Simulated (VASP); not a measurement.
# Zn47O48 (a cell with a defect) in VASP: single point with PBE

Aim: the single point of Zn47O48 (a cell with a defect) with PBE.

All numbers are computed with VASP 6.6.1; they aren't measurements. Logs are shortened: lines on timing, memory, paths and dates and some standing lists are left out, and cuts for length are marked.

**1. The cell of the first run**

The cell holds a defect, 95 atoms: a = 11.362 Å, b = 11.362 Å, c = 10.588 Å, α = 90.00°, β = 90.00°, γ = 120.00°.

**2. Single point, PBE**

Contents of INCAR:

```
SYSTEM = Zn47O48
  ALGO = Normal
  EDIFF = 1E-6
  ENCUT = 520
  GGA = PE
  GGA_COMPAT = .False.
  ISIF = 2
  ISMEAR = -1
  LASPH = .True.
  LCHARG = .False.
  LREAL = Auto
  LWAVE = .False.
  NBANDS = 479
  NELECT = 854.0
  NELM = 120
  PREC = Accurate
  SIGMA = 0.01
```

Contents of KPOINTS:

```
k-points
0
Gamma
  1 1 1
  0 0 0
```

Contents of POSCAR:

```
Zn47O48
1.0
    9.8397449750      5.6809794101      0.0000000000
   -9.8397449750      5.6809794101      0.0000000000
    0.0000000000      0.0000000000     10.5880969590
Zn O
47 48
Direct
    0.0022912111      0.1664986106      0.2524666335
    0.1668397148     -0.0002446290      0.2513390159
    0.3375688932      0.3333129910      0.2523685043
    0.0004184183      0.3333111177      0.0014445226
    0.1672580900      0.1667254859      0.0001164958
    0.3338066722      0.0002001927      0.0000652819
    0.0006478595      0.1668665088      0.7502446155
    0.1676223006      0.0005443352      0.7488896616
    0.3349903252      0.3333201332      0.7454905585
    0.0024087003      0.3333106419      0.4994322909
    0.1717337209      0.1692772498      0.4984988483
    0.3363710750      0.0046270730      0.4985060561
   -0.0015156685      0.6645919207      0.2524437638
    0.1691045663      0.5001092927      0.2524586735
    0.3335945383      0.8352236533      0.2524413629
    0.0003457300      0.8332709767      0.0014555304
    0.1670479619      0.6666348865      0.0018967836
    0.3338517244      0.4999038040      0.0000934151
    0.0001158412      0.6665885788      0.7502483597
    0.1670911505      0.4997507339      0.7502296718
    0.3339307091      0.8335415451      0.7502395083
   -0.0016249848      0.8312895962      0.4994367606
    0.1670467716      0.6666325021      0.5012813977
    0.3357476062      0.4973163565      0.4984846864
    0.5003835117      0.1704656373      0.2523149515
    0.6671936460      0.0020221502      0.2524731131
    0.8339502420      0.3333008763      0.2513124256
    0.5003976856      0.3333200993     -0.0107080927
    0.6669721768      0.1667691754      0.0000732826
    0.8337138168     -0.0000420857      0.0019076750
    0.5003702947      0.1679217146      0.7454457837
    0.6668480150      0.0000383630      0.7502112275
    0.8331441737      0.3333157110      0.7488887772
    0.6643988042      0.1687015817      0.4984791078
    0.8337227669     -0.0000120967      0.5012862381
    0.5003916835      0.6668791799      0.2513299205
    0.6632063570      0.4961196244      0.2523773904
    0.8316757259      0.8313835684      0.2524625914
    0.5004002131      0.8333519865      0.0014386885
    0.6669122685      0.6664123516      0.0001004009
    0.8334684302      0.4998395310      0.0001020913
    0.5004030006      0.6660760078      0.7488801675
    0.6657675533      0.4986904497      0.7454310787
    0.8336907688      0.8330650243      0.7502398640
    0.5003841448      0.8353322714      0.4994356112
    0.6650214125      0.6619881124      0.4984944303
    0.8290537705      0.4979343221      0.4984780874
   -0.0019342346      0.1650945208      0.4408494265
    0.1650148396     -0.0020797051      0.4405318151
    0.3170710384      0.3333041953      0.4316813102
    0.0016970356      0.3333073711      0.1905026069
    0.1660888266      0.1646263370      0.1881573530
    0.3316996191     -0.0010049183      0.1881225516
   -0.0005548316      0.1664354743      0.9399895353
    0.1662268220     -0.0008414723      0.9388173833
    0.3300263700      0.3333080394      0.9398133201
    0.0006502580      0.3333062980      0.6901503744
    0.1652855527      0.1655041543      0.6896128344
    0.3325875023     -0.0018064655      0.6896035494
    0.0027379615      0.6674334245      0.4408269794
    0.1662811838      0.5015242824      0.4408446688
    0.3321675118      0.8309545843      0.4408303305
   -0.0009033933      0.8320152670      0.1905166046
    0.1670589603      0.6666223613      0.1906270263
    0.3347782181      0.5019872139      0.1881475521
    0.0013215501      0.6673760464      0.9399854531
    0.1663095714      0.5001649465      0.9399822773
    0.3335293548      0.8323671067      0.9399781364
    0.0001270048      0.8330360889      0.6901500946
    0.1670496051      0.6666361481      0.6915870891
    0.3330892156      0.5011215369      0.6896092904
    0.5003767893      0.1499370589      0.4316312672
    0.6686140185     -0.0008079502      0.4408445270
    0.8357753000      0.3333019900      0.4405267073
    0.5003948379      0.3333050171      0.1811699239
    0.6690770079      0.1676788010      0.1881304012
    0.8337262505     -0.0000248059      0.1906352479
    0.5003910994      0.1629510210      0.9397998891
    0.6672607592     -0.0007625546      0.9399695304
    0.8345514020      0.3333224914      0.9388264843
    0.5003780158      0.3333073067      0.7165742357
    0.6681852912      0.1660195249      0.6895946670
    0.8337291263     -0.0000197954      0.6915883327
    0.5003925314      0.6686928597      0.4405367774
    0.6837521686      0.5166703597      0.4316724167
    0.8345316676      0.8356692060      0.4408392002
    0.5004096541      0.8346166800      0.1905007192
    0.6660145566      0.6676124044      0.1881454592
    0.8346868499      0.4989270363      0.1881471889
    0.5003866415      0.6674616331      0.9388210571
    0.6707516108      0.5036787762      0.9397804314
    0.8344661792      0.8342459605      0.9399836416
    0.5003925153      0.8335757419      0.6901461086
    0.6676972037      0.6684138195      0.6896049075
    0.8354934707      0.5006111464      0.6895968151
```

Potentials or basis: VASP PAW PBE potentials, release 64 (Zn, O).

The run is started by

```bash
$ cat potpaw_PBE.64/Zn/POTCAR potpaw_PBE.64/O/POTCAR > POTCAR
$ mpirun -np 1 vasp_gam > vasp.out
```

OUTCAR:

```text
SYSTEM = Zn47O48
   EDIFF = 1E-6
   ENCUT = 520
   GGA = PE
   ISIF = 2
   ISMEAR = -1
   LASPH = .True.
   LREAL = Auto
   NELECT = 854.0
   NELM = 120
   PREC = Accurate

 ion  position               nearest neighbor table
   1  0.002  0.166  0.252-  52 1.99  48 2.00  51 2.01  77 2.01
   2  0.167  1.000  0.251-  52 1.99  53 1.99  49 2.00  63 2.01
   3  0.338  0.333  0.252-  50 1.91  75 2.00  65 2.05  52 2.05
   4  0.000  0.333  0.001-  80 2.00  67 2.00  54 2.00  51 2.00
   5  0.167  0.167  0.000-  56 1.98  52 1.99  55 2.01  54 2.01
   6  0.334  0.000  0.000-  78 1.98  53 1.99  55 2.01  68 2.01
[... 75 lines left out ...]
  82  0.668  0.166  0.690-  32 1.98  33 1.99  31 2.01  34 2.02
  83  0.834  1.000  0.692-  44 2.00  32 2.00   7 2.00  35 2.01
  84  0.500  0.669  0.441-  45 1.99  36 2.00  46 2.01  24 2.01
  85  0.684  0.517  0.432-  47 1.90  46 1.90  37 1.91
  86  0.835  0.836  0.441-  35 1.98  22 1.99  38 2.00  46 2.04
  87  0.500  0.835  0.191-  39 2.00  26 2.01  15 2.01  36 2.01
  88  0.666  0.668  0.188-  40 1.99  38 1.99  36 1.99  37 2.05
  89  0.835  0.499  0.188-  41 1.99  13 1.99  27 1.99  37 2.05
  90  0.500  0.667  0.939-  39 2.00  18 2.01  40 2.01  42 2.01
  91  0.671  0.504  0.940-  41 1.98  40 1.98  28 2.01  43 2.06
  92  0.834  0.834  0.940-  30 2.00  16 2.00  40 2.01  44 2.01
  93  0.500  0.834  0.690-  21 2.00  32 2.00  42 2.00  45 2.02
  94  0.668  0.668  0.690-  44 1.99  42 1.99  43 2.01  46 2.02
  95  0.835  0.501  0.690-  19 1.98  33 1.99  43 2.01  47 2.02

  LATTYP: Found a hexagonal cell.
 ALAT       =    11.3619588202
 C/A-ratio  =     0.9318901016

  Lattice vectors:

 A1 = (   9.8397449750,   5.6809794101,   0.0000000000)
 A2 = (  -9.8397449750,   5.6809794101,   0.0000000000)
 A3 = (   0.0000000000,   0.0000000000,  10.5880969590)

Analysis of symmetry for initial positions (statically):
=====================================================================
 Subroutine PRICEL returns:
 Original cell was already a primitive cell.

 Routine SETGRP: Setting up the symmetry group for a
 hexagonal supercell.

 Subroutine GETGRP returns: Found  1 space group operations
 (whereof  1 operations were pure point group operations)
 out of a pool of 24 trial point group operations.

The static configuration has the point symmetry C_1 .

Analysis of symmetry for dynamics (positions and initial velocities):
=====================================================================
 Subroutine PRICEL returns:
 Original cell was already a primitive cell.

 Routine SETGRP: Setting up the symmetry group for a
 hexagonal supercell.

 Subroutine GETGRP returns: Found  1 space group operations
 (whereof  1 operations were pure point group operations)
 out of a pool of 24 trial point group operations.

The dynamic configuration has the point symmetry C_1 .

 Subroutine INISYM returns: Found  1 space group operations
 (whereof  1 operations are pure point group operations),
 and found     1 'primitive' translations

----------------------------------------------------------------------------------------

                                     Primitive cell

  volume of cell :    1183.7363

[... 228 lines left out ...]

 Following reciprocal coordinates:
            Coordinates               Weight
  0.000000  0.000000  0.000000      1.000000
   k-points           NKPTS =      1   k-points in BZ     NKDIM =      1   number of bands    NBANDS=    479
   number of dos      NEDOS =    301   number of ions     NIONS =     95
   total plane-waves  NPLWV = 648000
   dimension x,y,z NGX =    90 NGY =   90 NGZ =   80
   dimension x,y,z NGXF=   180 NGYF=  180 NGZF=  160
   ions per type =              47  48
   NGX,Y,Z   is equivalent  to a cutoff of  13.17, 13.17, 12.56 a.u.
   NGXF,Y,Z  is equivalent  to a cutoff of  26.34, 26.34, 25.12 a.u.
 SYSTEM =  Zn47O48
   PREC   = accura    normal or accurate (medium, high low for compatibility)
   ISTART =      0    job   : 0-new  1-cont  2-samecut
   ICHARG =      2    charge: 1-file 2-atom 10-const
   ISPIN  =      1    spin polarized calculation?
   LNONCOLLINEAR =      F non collinear calculations
   LSORBIT =      F    spin-orbit coupling
   LASPH  =      T    aspherical Exc in radial PAW
   ENCUT  =  520.0 eV  38.22 Ry    6.18 a.u.  21.13 21.13 19.69*2*pi/ulx,y,z
   NELM   =    120;   NELMIN=  2; NELMDL= -5     # of ELM steps
   EDIFF  = 0.1E-05   stopping-criterion for ELM
   LREAL  =      T    real-space projection
   EDIFFG = 0.1E-04   stopping-criterion for IOM
   NSW    =      0    number of steps for IOM
   IBRION =     -1    ionic relax: 0-MD 1-quasi-New 2-CG
   NFREE  =      0    steps in history (QN), initial steepest desc. (CG)
   ISIF   =      2    stress and relaxation
   ISYM   =      2    0-nonsym 1-usesym 2-fastsym
   POTIM  = 0.5000    time-step for ionic-motion
   TEBEG  =    0.0;   TEEND  =   0.0 temperature during run
   PSTRESS=    0.0 pullay stress
   NELECT =     854.0000    total number of electrons
   NUPDOWN=      -1.0000    fix difference up-down
   EMIN   =  10.00;   EMAX   =-10.00  energy-range for DOS
   EFERMI =   0.00;   METHOD = LEGACY
   ISMEAR =    -1;   SIGMA  =   0.01  broadening in eV -4-tet -1-fermi 0-gaus
   EFERMI_NEDOS =   21; number of points for ismear=-14 and -15
   IALGO  =     38    algorithm
   IMIX   =      4    mixing-type and parameters
     AMIX     =   0.40;   BMIX     =  1.00
     AMIX_MAG =   1.60;   BMIX_MAG =  1.00
  volume/ion in A,a.u.               =      12.46        84.09
  Fermi-wavevector in a.u.,A,eV,Ry     =   1.468281  2.774648 29.332102  2.155849
  Thomas-Fermi vector in A             =   2.583797
   LORBIT       =      0    0 simple, 1 ext, 2 COOP (PROOUT), +10 PAW based schemes
   GGA     = PE    functional components
   LHFCALC =     F    Hartree Fock is set to
   AEXX    =    0.0000 exact exchange contribution
   IVDW    =     0    specifies the selected vdW correction
   LEPSILON=     F    determine dielectric tensor
   LRPA    =     F    only Hartree local field effects (RPA)
 non-spin polarized calculation
  energy-cutoff  :      520.00
  volume of cell :     1183.74
 maximum number of plane-waves:     15968
 NGX is ok and might be reduce to    90
   NGX = 43   NGY = 43   NGZ = 39

 number of electron     854.0000286 magnetization

 Free energy of the ion-electron system (eV)
  ---------------------------------------------------
  ext. energy  EPLUGINS =         0.00000000
  ---------------------------------------------------
  free energy    TOTEN  =      -419.89391857 eV

  energy without entropy =     -419.89391857  energy(sigma->0) =     -419.89391857

 E-fermi :   1.3111     XC(G=0): -10.6526

 val. band max:        1.0301174293   @ k =   0.0000   0.0000   0.0000
 cond. band min:       1.6155427810   @ k =   0.0000   0.0000   0.0000
 fundamental gap:      0.5854253517
 Fermi energy:         1.3111251897

 k-point     1 :       0.0000    0.0000    0.0000
  band No.  band energies     occupation
      1     -17.0551      2.00000
      2     -16.7431      2.00000
      3     -16.7393      2.00000
      4     -16.7336      2.00000
      5     -16.7335      2.00000
      6     -16.7035      2.00000
[... 431 lines left out ...]
    438       5.7885      0.00000
    439       5.7938      0.00000
 [bands above 439 left out]

------------------------ aborting loop because EDIFF is reached ----------------------------------------

  FORCE on cell =-STRESS in cart. coord.  units (eV):
  Direction    XX          YY          ZZ          XY          YZ          ZX
  --------------------------------------------------------------------------------------
  -------------------------------------------------------------------------------------
  Total       22.5521328     22.5445961     19.2205391     -0.0004919      0.0112033      0.0160688
  in kB       30.5241262     30.5139252     26.0148415     -0.0006657      0.0151636      0.0217490
  external PRESSURE =      29.0176310 kB  Pullay stress =       0.0000000 kB

 VOLUME and BASIS-vectors are now :
 -----------------------------------------------------------------------------
  energy-cutoff  :      520.00
  volume of cell :     1183.74
      direct lattice vectors                 reciprocal lattice vectors
     9.839744975  5.680979410  0.000000000     0.050814325  0.088012993  0.000000000
    -9.839744975  5.680979410  0.000000000    -0.050814325  0.088012993  0.000000000
     0.000000000  0.000000000 10.588096959     0.000000000  0.000000000  0.094445678

 POSITION                                       TOTAL-FORCE (eV/Angst)
 -----------------------------------------------------------------------------------
     -1.61576      0.95889      2.67314        -0.001554     -0.002535     -0.007674
     -8.19568      6.62740      2.66120        -0.000305     -0.003972     -0.002833
      0.04188      3.81127      2.67210         0.011239      0.005869     -0.022428
     -3.27558      1.89591      0.01529         0.001651      0.000076     -0.003177
      0.00524      1.89735      0.00123         0.000817     -0.003123     -0.001571
      3.28260      1.89749      0.00069        -0.000444     -0.004984     -0.000112
[... 87 lines left out ...]
     -0.00705      7.59042      7.30160         0.002361      0.007900     -0.006728
      3.29516      7.59038      7.30152        -0.003112      0.006695     -0.007297
 -----------------------------------------------------------------------------------
    total drift:                               -0.023205     -0.011451      0.045977

  FREE ENERGIE OF THE ION-ELECTRON SYSTEM (eV)
  ---------------------------------------------------
  free  energy   TOTEN  =      -419.8939185682 eV

  energy  without entropy=     -419.8939185682  energy(sigma->0) =     -419.89391857
```

Run time: 57 min. Hardware: 1 thread of Intel Xeon 8259CL, shared host; peak memory 1.3 GiB.

Results:

```yaml
Free_energy: -419.8939 eV
Largest_force: 0.055 eV/Å
```

Forces in eV/Å, atoms in the order of the input:
```
Zn  -0.002 -0.003 -0.008
Zn   0.000 -0.004 -0.003
Zn   0.011  0.006 -0.022
Zn   0.002  0.000 -0.003
Zn   0.001 -0.003 -0.002
Zn   0.000 -0.005  0.000
Zn   0.003  0.000  0.000
Zn   0.001 -0.004  0.003
Zn  -0.021 -0.013 -0.009
Zn   0.001  0.000  0.005
Zn   0.004 -0.023  0.010
Zn  -0.004 -0.023  0.009
Zn   0.001  0.005 -0.007
Zn  -0.002  0.000 -0.008
Zn   0.004 -0.004 -0.007
Zn   0.000 -0.001 -0.003
Zn   0.000  0.000 -0.003
Zn  -0.002  0.001  0.000
Zn   0.001 -0.001  0.000
Zn   0.001  0.003  0.001
Zn  -0.003  0.000  0.000
Zn   0.001 -0.001  0.004
Zn   0.000  0.000  0.009
Zn  -0.019  0.016  0.012
Zn  -0.010  0.006 -0.021
Zn   0.005  0.000 -0.008
Zn   0.002  0.001 -0.002
Zn   0.000 -0.001 -0.011
Zn   0.003  0.002  0.000
Zn  -0.001  0.001 -0.002
Zn   0.023 -0.012 -0.007
Zn  -0.001  0.001  0.001
Zn   0.004  0.002  0.003
Zn   0.022  0.015  0.011
Zn   0.000  0.000  0.009
Zn  -0.003  0.001 -0.002
Zn  -0.001 -0.011 -0.023
Zn  -0.002  0.005 -0.007
Zn  -0.002  0.000 -0.003
Zn  -0.004  0.003 -0.001
Zn   0.005  0.003 -0.001
Zn  -0.004  0.002  0.004
Zn   0.001  0.026 -0.008
Zn  -0.001 -0.002  0.000
Zn   0.001  0.001  0.004
Zn  -0.020  0.010  0.010
Zn   0.022  0.011  0.011
O    0.009  0.001  0.011
O    0.002 -0.006  0.010
O    0.041  0.023  0.020
O   -0.001 -0.001  0.007
O   -0.004  0.008 -0.002
O    0.002  0.007 -0.003
O    0.000  0.000  0.002
O    0.003 -0.003 -0.002
O   -0.012 -0.006 -0.005
O   -0.006 -0.003 -0.001
O   -0.007  0.000 -0.006
O    0.007 -0.001 -0.006
O    0.003 -0.012  0.009
O    0.006  0.007  0.011
O   -0.010  0.003  0.009
O    0.001  0.002  0.006
O   -0.003  0.000  0.008
O    0.004 -0.006 -0.002
O    0.000 -0.001  0.002
O    0.000  0.001  0.002
O    0.000  0.000  0.002
O    0.000  0.006  0.000
O   -0.001 -0.001 -0.002
O   -0.003 -0.005 -0.007
O   -0.045  0.024  0.020
O   -0.009  0.009  0.010
O    0.005  0.003  0.008
O    0.000  0.000 -0.025
O   -0.005 -0.004 -0.002
O   -0.002 -0.002  0.008
O    0.009 -0.004 -0.007
O   -0.001  0.000  0.001
O    0.000  0.000 -0.004
O   -0.002 -0.001 -0.019
O    0.005 -0.006 -0.007
O   -0.001 -0.001 -0.002
O   -0.005  0.004  0.009
O   -0.002 -0.050  0.021
O   -0.003 -0.012  0.010
O    0.001 -0.002  0.006
O    0.008 -0.003 -0.002
O   -0.005 -0.003 -0.001
O   -0.001  0.004 -0.004
O    0.000  0.010 -0.006
O    0.000 -0.001  0.001
O    0.005 -0.002  0.000
O    0.002  0.008 -0.007
O   -0.003  0.007 -0.007
```

Caveat: the k points lie up to 0.64 Å⁻¹ apart; the cell carries a net charge on a neutralising background, which shifts energy and pressure; the cell is charged against a uniform background, so pressure and absolute levels hang on convention.
